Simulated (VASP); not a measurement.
# Li₂S: relaxation of the cell

Li₂S, Fm-3m (no. 225), 3 atoms in the cell. PBE; PAW potentials S, Li_sv (PBE set).

## Input

INCAR.step1:
```
  PREC = Accurate
  ENCUT = 900
  EDIFF = 1E-8
  ISMEAR = 0
  SIGMA = 0.02
  LREAL = F
  LASPH = T
  ALGO = Normal
  NELM = 120
  LWAVE = F
  LCHARG = F
  GGA = PE
  IBRION = 2
  ISIF = 3
  NSW = 60
  EDIFFG = -0.005
  KPAR = 4
```

INCAR.step2, as INCAR.step1 but for:
```
- IBRION = 2
- EDIFFG = -0.005
+ IBRION = 1
+ EDIFFG = -0.001
```

KPOINTS:
```
k-points
0
Gamma
  10 10 10
```

POSCAR.step1:
```
Li2S
1.0
    0.0000000000      2.8445000000      2.8445000000
    2.8445000000      0.0000000000      2.8445000000
    2.8445000000      2.8445000000      0.0000000000
S Li
1 2
Direct
    0.0000000000      0.0000000000      0.0000000000
    0.7500000000      0.7500000000      0.7500000000
    0.2500000000      0.2500000000      0.2500000000
```

Commands (each step's output is kept before the next begins):
```
cat potpaw_PBE.64/S/POTCAR potpaw_PBE.64/Li_sv/POTCAR > POTCAR
cp INCAR.step1 INCAR
cp POSCAR.step1 POSCAR
mpirun -np 4 vasp_std > vasp.out
cp CONTCAR POSCAR
cp INCAR.step2 INCAR
mpirun -np 4 vasp_std > vasp.out
```

## Result

- Volume (A^3): 46.371
- Pressure left (GPa): 0.01
- Ionic steps: 4
- SCF steps in all: 48

Ionic steps (each pass sets up its plane waves anew for its first cell):

| Pass | Step | Energy (eV) | Volume (A^3/atom) | Pressure (GPa) | SCF steps |
|---|---|---|---|---|---|
| 1 | 1 | -11.99476 | 15.3436 | 0.31 | 16 |
| 1 | 2 | -11.99504 | 15.4100 | 0.13 | 8 |
| 1 | 3 | -11.99510 | 15.4569 | 0.01 | 8 |
| 2 | 4 | -11.99511 | 15.4569 | 0.01 | 16 |

The volume after each pass is 15.4569, 15.4569 A^3/atom.

VASP 6.6.1 took 27 s on 4 cores (Intel Xeon 6975P-C (Granite Rapids)), a shared host.
